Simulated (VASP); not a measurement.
Set up this calculation in VASP 6.6.1, as the native input.

- Task: single point
- Functional: PBE
- Potentials or basis: VASP PAW PBE potentials, release 64 (Zr_sv, Ir)
- Cutoff: 520 eV
- k mesh: 2 × 2 × 2
- Occupations: fermi-dirac, width 0.1 eV
- Spin: no spin polarisation
- Dipole correction: no
- Further INCAR settings: LREAL = Auto; ALGO = Fast; EDIFF = 1e-07; NBANDS = 91

The structure of Zr7Ir8 (a cell with a defect) lies in POSCAR:

```
Zr7Ir8
1.0
    6.6917140000      0.0000000000      0.0000000000
    0.0000000000      6.6917140000      0.0000000000
    0.0000000000      0.0000000000      6.6917140000
Zr Ir
7 8
Direct
    0.2579769548      0.2497963900      0.2510745379
    0.2399897844      0.2492645382      0.7504498847
    0.2469025126      0.7488260855      0.7487967956
    0.7582897297      0.2490438175      0.2512224820
    0.7741110872      0.2487108684      0.7521501965
    0.6505644144      0.7490460591      0.2505101085
    0.7494901904      0.7493432923      0.7510176018
    0.0059016270      0.0181387011      0.0228747074
   -0.0224480604     -0.0947564406      0.4545041823
   -0.0205594561      0.5936160750      0.0448887983
    0.0044139663      0.4805103745      0.4802040255
    0.4959641132     -0.0007355365     -0.0468607893
    0.5093981901      0.0436221572      0.5077479402
    0.5098403787      0.4539210731     -0.0055383419
    0.5004934461      0.4976588958      0.5475316190
```

One way to write it, as run:

INCAR

```
  PREC = Accurate
  ENCUT = 520
  EDIFF = 1E-7
  ISMEAR = -1
  SIGMA = 0.1
  LREAL = Auto
  LASPH = True
  NELM = 80
  ALGO = Fast
  ISIF = 2
  LWAVE = False
  LCHARG = True
  GGA = PE
  LELF = True
  LVHAR = True
  NBANDS = 91
```

KPOINTS

```
regular mesh
0
Gamma
  2 2 2
```

Potentials or basis: VASP PAW PBE potentials, release 64 (Zr_sv, Ir).

The run is started by

```sh
$ cat potpaw_PBE.64/Zr_sv/POTCAR potpaw_PBE.64/Ir/POTCAR > POTCAR
$ mpirun -np 1 vasp_std > vasp.out
```

It gave:

```json
{"Pressure": "-7.3 GPa", "Largest force": "0.134 eV/Å", "Band gap on the k mesh": "none (metal or under the smearing width)"}
```

Caveat: the k mesh is coarse (spacing up to 0.47 Å⁻¹), so the values aren't converged.

Run time: 20 min on 1 thread of Intel(R) Xeon(R) 6975P-C (Granite Rapids), with other jobs on the host, peak memory 0.47 GiB.
